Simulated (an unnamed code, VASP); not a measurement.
# Cross-check of MoSe2 between VASP and the unnamed code, part 2 of 2

One calculation is typed for both programs; each brings its own data sets. How far apart do they land? The cell is taken from a series of runs on this material, whose earlier steps may have relaxed, scaled, displaced or heated it; both programs get it as it stands.

VASP 6.6.1 and the unnamed code.

So far: Set-up; VASP: dielectric response, PBEsol.

**3. The unnamed code: dielectric response, PBEsol**

Level of this step: the unnamed code beside VASP: Kohn-Sham DFT, plane waves, PBEsol (unnamed code).

The unnamed code runs on its default PAW (the set named soft_2) files.

The same cell, functional and mesh now go to the unnamed code, which takes its cutoff from its data sets.

input.yaml reads:

```yaml
crystal:
  lattice:
    - [3.2685745098, 0.0, 0.0]
    - [-1.6342872549, 2.8306685596, 0.0]
    - [0.0, 0.0, 13.1105513199]
  atoms:
    - { symbol: Mo, position: [0.6666666667, 0.3333333333, 0.75] }
    - { symbol: Mo, position: [0.3333333333, 0.6666666667, 0.25] }
    - { symbol: Se, position: [0.6666666667, 0.3333333333, 0.3769851431] }
    - { symbol: Se, position: [0.3333333333, 0.6666666667, 0.8769851431] }
    - { symbol: Se, position: [0.6666666667, 0.3333333333, 0.1230148569] }
    - { symbol: Se, position: [0.3333333333, 0.6666666667, 0.6230148569] }
kpoints:
  mp_grid: { grid: [8, 8, 2] }
scf:
  occupations: { method: fixed }
hamiltonian:
  xc: pbesol
  pseudopotentials: { kind: paw }
dielectric: {}
```

Command:

```console
$ dft run input.yaml --threads 4 --pin off --max-ram 8192MiB --backend cpu --events-out ev --progress --plain --runs-dir out
```

Numbers of over 12 decimals in the logs are rounded to 6 here.

Output:

```text
Engine: dft, x86_64-unknown-linux-gnu
Pseudopotentials: kind: paw
Pseudopotential: Mo, paw, valence charge 14, recommended cutoff 420 eV (normal), Mo.paw
Pseudopotential: Se, paw, valence charge 16, recommended cutoff 420 eV (normal), Se.paw
Functional definition: PBEsol
  exchange = pbesol_x
  correlation = pbesol_c
Crystal: 6 atoms, lattice volume = 121.302 Å³
Basis set: ecut = 420 eV, 2419 PW (Γ), exchange–correlation on 48×48×180 points (8 copies of the dense FFT grid, shifted against one another)
Bands: 56, of which v1, the nominal top of the filled ones, is band 46 counted from 1 (45 counted from 0)
Symmetry: 24 space group operations
k-points: 42 of 128 (irreducible under 2 space group operations, time reversal used)
Non-local potential: Mo, projectors of the file, l = 0: 3, l = 1: 2, l = 2: 2, l = 3: 1
Non-local potential: Se, projectors of the file, l = 0: 2, l = 1: 2, l = 2: 3, l = 3: 1
PAW form: soft (Blöchl's): semilocal exchange-correlation on the pseudo side does not see the compensation charge
PAW frozen core: Mo, regenerated for the run's functional, and the local potential with it (the file was generated under x = pbe(κ = 0.804, μ = 0.219515), c = pbe(β = 0.066725))
PAW frozen core: Se, regenerated for the run's functional, and the local potential with it (the file was generated under x = pbe(κ = 0.804, μ = 0.219515), c = pbe(β = 0.066725))
PAW one-centre angular grid: Mo, 590 points (default); XC on 64 Gauss nodes
PAW one-centre angular grid: Se, 590 points (default); XC on 64 Gauss nodes
Initial density: superposition of atomic densities (neutral atoms: chi_scale 0, normalization atom), corrected by the library's trained network
Initial wavefunctions: pseudopotential atomic-orbital guess
Functional: x = pbesol(κ = 0.804, μ = 0.123457), c = pbesol(β = 0.046)
SCF iter   1: F=—  HF=-31496.073186 eV  |F-HF|=—  |Δ(HF+E_count)|=         —  Δρ=5.62e-3  dr2=1.89e-2  ethr=1.77e-3  ⟨swp⟩=4.9  Hψ=7164  notcnv=0  defer=272
preconditioner: auto → Resta (q_TF=auto, 2.605 Å⁻¹)  ε∞=6.4  [insulator: Δε(μ)=0.979 eV  Ē_g=8.682 eV  n_scr=40 (ndim 8)  ℏωp=20.2 eV  f_vac=0.052  ε∞_Penn≈6.4]
SCF iter   2: F=—  HF=-31496.076625 eV  |F-HF|=—  |Δ(HF+E_count)|=   3.44e-3  Δρ=2.99e-3  dr2=4.89e-3  ethr=2.06e-5  ⟨swp⟩=2.0  Hψ=3664  notcnv=0  defer=334
SCF iter   3: F=—  HF=-31496.078155 eV  |F-HF|=—  |Δ(HF+E_count)|=   1.53e-3  Δρ=1.55e-3  dr2=1.16e-3  ethr=5.32e-6  ⟨swp⟩=2.0  Hψ=2705  notcnv=0  defer=334
SCF iter   4: F=—  HF=-31496.078772 eV  |F-HF|=—  |Δ(HF+E_count)|=   6.17e-4  Δρ=2.52e-4  dr2=7.80e-5  ethr=1.26e-6  ⟨swp⟩=2.8  Hψ=4030  notcnv=0  defer=334
SCF iter   5: F=—  HF=-31496.078773 eV  |F-HF|=—  |Δ(HF+E_count)|=   9.00e-7  Δρ=8.19e-5  dr2=1.32e-5  ethr=8.48e-8  ⟨swp⟩=2.0  Hψ=4116  notcnv=0  defer=85
SCF iter   6: F=—  HF=-31496.078778 eV  |F-HF|=—  |Δ(HF+E_count)|=   5.31e-6  Δρ=1.78e-5  dr2=5.87e-7  ethr=1.43e-8  ⟨swp⟩=2.0  Hψ=2866  notcnv=0  defer=84
SCF iter   7: F=—  HF=-31496.078773 eV  |F-HF|=—  |Δ(HF+E_count)|=   4.98e-6  Δρ=3.95e-6  dr2=3.88e-8  ethr=6.39e-10  ⟨swp⟩=2.0  Hψ=3232  notcnv=0  defer=84
SCF iter   8: F=—  HF=-31496.078773 eV  |F-HF|=—  |Δ(HF+E_count)|=   3.34e-8  Δρ=1.24e-6  dr2=2.86e-9  ethr=4.22e-11  ⟨swp⟩=2.2  Hψ=3884  notcnv=0  defer=84
SCF iter   9: F=-31496.078773 eV  HF=-31496.078773 eV  |F-HF|=4.73e-11  |Δ(HF+E_count)|=   2.11e-9  Δρ=2.81e-7  dr2=9.45e-11  ethr=1.00e-12  ⟨swp⟩=9.0  Hψ=8476  notcnv=0
SCF 1 converged in 9 iterations: F = -31496.078773 eV  dr2 = 9.45e-11
  greatest PAW one-centre occupation: 1.000 electrons in one spin orbital (limit 2), on the Se atom at site 5 (counted from 0), in its partial waves of l = 2
NSCF: frozen V_eff on 2 k-points
DFPT response loops at Γ: preconditioner auto → Resta (q_TF=auto, 2.605 Å⁻¹)  ε∞=7.8 (no band partly filled); β = 1.00, the filter's whole step (`scf.mixing.beta` (0.50) is not read by the response loops at its default; to damp them type it under 1.00, their step now; it binds the ground state too); Broyden in place of MSR1
── the response to a field inside a basis, on 8×8×2 k-points: an SCF that follows is theirs, and a resumed run solves both again ──
Bands: 47, of which v1, the nominal top of the filled ones, is band 46 counted from 1 (45 counted from 0)
k-points: 20 of 128 (irreducible under 8 space group operations)
Initial density: handed on by an earlier stage of this run
Initial wavefunctions: pseudopotential atomic-orbital guess (no wavefunctions were taken with the density)
Eigensolver: Dense (20 Hₖ)
SCF iter   1: F=—  HF=-31495.833618 eV  |F-HF|=—  |Δ(HF+E_count)|=         —  Δρ=4.49e-4  dr2=9.77e-5  ethr=1.00e-1
preconditioner: auto → Resta (q_TF=auto, 2.605 Å⁻¹)  ε∞=9.9  [insulator: Δε(μ)=1.098 eV  Ē_g=6.789 eV  n_scr=40 (ndim 8)  ℏωp=20.2 eV  f_vac=0.050  ε∞_Penn≈9.9]
SCF iter   2: F=—  HF=-31495.833666 eV  |F-HF|=—  |Δ(HF+E_count)|=   4.73e-5  Δρ=2.63e-4  dr2=3.89e-5  ethr=1.06e-7
SCF iter   3: F=—  HF=-31495.833692 eV  |F-HF|=—  |Δ(HF+E_count)|=   2.63e-5  Δρ=7.43e-5  dr2=1.18e-5  ethr=4.23e-8
SCF iter   4: F=—  HF=-31495.833691 eV  |F-HF|=—  |Δ(HF+E_count)|=   1.04e-6  Δρ=2.29e-5  dr2=7.95e-7  ethr=1.28e-8
SCF iter   5: F=-31495.833691 eV  HF=-31495.833691 eV  |F-HF|=1.88e-8  |Δ(HF+E_count)|=   3.46e-7  Δρ=4.42e-6  dr2=6.53e-8  ethr=8.64e-10
SCF 1 converged in 5 iterations: F = -31495.833691 eV  dr2 = 6.53e-8
  greatest PAW one-centre occupation: 1.000 electrons in one spin orbital (limit 2), on the Se atom at site 3 (counted from 0), in its partial waves of l = 2
DFPT response loops at Γ: preconditioner auto → Resta (q_TF=auto, 2.605 Å⁻¹)  ε∞=7.4 (no band partly filled); β = 1.00, the filter's whole step (`scf.mixing.beta` (0.50) is not read by the response loops at its default; to damp them type it under 1.00, their step now; it binds the ground state too); Broyden in place of MSR1
SCF converged after 9 iterations
Free energy (F): -31496.078773 eV
Harris-Foulkes:  -31496.078773 eV  (|F-HF|=4.73e-11)
Internal energy: -31496.078773 eV  (E = F + TS)
E sigma→0 (E₀):  -31496.078773 eV
Fermi energy:    12.181823 eV
--- Per-component energies (eV) ---
  E_band       = -1644.596284
  E_kinetic    = 1360.581874
  E_local      = -12044.694784  (includes V_loc(G=0)·N_el)
  E_nonlocal   = -2079.594426
  E_hartree    = 5696.068177
  E_xc         = -780.695830
  E_vxc        = -852.698546  (∫ρ·V_xc dr)
  E_paw        = -13759.768480  (= ΣΔE_a)
  E_vpaw       = 579.675476  (= ΣTr[D̂ρ^β])
  E_aug_tail   = -0.002336  (compensation charges beyond the density's cutoff)
  E_ewald      = -9892.425367
  E_core_change = 4.452400  (= ΣΔE_core)
  E_smearing   = -0.000000  (= −TS)
  E_closure    = -0.000000  (closes the sum)
  Σ components = -31496.078773   (vs F -31496.078773, Δ=0.00e0)
--- Band table (eV; the first three rows and the last of 42) ---
  k-point 0: bands = [... 42 lower, 10.7751, 11.0907, 11.2932, 12.1818, 14.8190, 14.8190, 14.8759, 14.8759, ... 6 higher]
  k-point 1: bands = [... 42 lower, 10.7565, 10.7565, 11.9801, 11.9801, 14.8364, 14.8364, 14.8364, 14.8364, ... 6 higher]
  k-point 2: bands = [... 42 lower, 10.7179, 11.1331, 11.5496, 11.8539, 14.2296, 14.3519, 14.5029, 14.5585, ... 6 higher]
  k-point 41: bands = [... 42 lower, 10.1544, 10.1544, 11.4411, 11.4411, 13.7132, 13.7132, 14.3033, 14.3033, ... 6 higher]
--- Dielectric response (ions clamped): 3 representative field directions + reference, inside a basis on a mesh of 128 k-points (Σ response iterations 15) ---
  ε∞ (high-frequency dielectric tensor):
       16.370129     0.000000     0.000000
        0.000000    16.370129     0.000000
        0.000000     0.000000     7.603211
  Born effective charges Z* (e; rows j = field, columns β = displacement):
    site 0:
        -1.86473    0.00000    0.00000
        -0.00000   -1.86473    0.00000
         0.00000    0.00000   -0.98457
    site 1:
        -1.86473   -0.00000    0.00000
         0.00000   -1.86473    0.00000
         0.00000    0.00000   -0.98457
    site 2:
         0.93237   -0.00000   -0.00000
         0.00000    0.93237   -0.00000
         0.00000   -0.00000    0.49229
    site 3:
         0.93237   -0.00000    0.00000
        -0.00000    0.93237    0.00000
        -0.00000    0.00000    0.49229
    site 4:
         0.93237   -0.00000   -0.00000
         0.00000    0.93237    0.00000
         0.00000    0.00000    0.49229
    site 5:
         0.93237    0.00000    0.00000
        -0.00000    0.93237   -0.00000
        -0.00000   -0.00000    0.49229
  Z* charge neutrality: 3.866e-2 e pre-enforcement
  solved inside a basis spanned on kpoints, on 8×8×2 k-points, its susceptibility summed on 14×14×4: ε∞ is read to err by 8.9e-2, Z* by 3.0e-2 e (field_mesh: kpoints solves on kpoints); Z* is corrected for what the basis lacks
```

Wall time 42 s (4 threads of Intel Xeon Platinum 8488C (Sapphire Rapids), shared host); peak memory 1.6 GiB.

Reading the cycles: dr2 is the Hartree energy of the density residual (eV), the measure of convergence; HF is the Harris–Foulkes estimate of the energy, which meets the free energy F at convergence.

**4. Comparison**

Known differences besides the potentials themselves: fixed occupations in the unnamed code, narrow Gaussian smearing in VASP; VASP's response is taken on the typed mesh, the unnamed code refines its own for the field response alone; the data sets hold 92 valence electrons in the unnamed code (on its default PAW (the set named soft_2) files) and 52 in VASP; the cutoff is 420 eV in the unnamed code and 400 eV in VASP; the unnamed code makes its cores anew for this functional, VASP keeps those of its PBE data sets. Total energies have different zeros and are not compared.

The two programs side by side:

```
quantity  unnamed  VASP  difference
   ε∞ xx   16.37  16.46     -0.56 %
   ε∞ yy   16.37  16.46     -0.56 %
   ε∞ zz    7.60   7.71     -1.33 %
```

**5. Results**

```json
{
 "difference in ε∞ zz (dielectric response, PBEsol)": "-1.3 %"
}
```

**Reading.** The difference in ε∞ zz is -1.3 % (dielectric response, PBEsol), within the 5 % picked in this series as the mark of a large difference. The data sets hold unlike numbers of valence electrons (92 in the unnamed code and 52 in VASP), so part of the differences may come from the potentials. Such differences can come from data sets, numerical settings and the points named under the comparisons, not from the functional's error against experiment.

[Lines on the potential files, build, host, timing and source positions are cut from VASP's logs without a mark.]

[Logs are printed without paths, hosts, clocks, repeated set-up lines and the standing remarks that a program may print on its own settings, such as how far it seeks lower states.]

[Hosts, paths, dates, database ids (printed as entryN), source tags and the programs' standing remarks are cut or masked in the printed files.]

[VASP runs that did not converge can be left out without a line of their own.]
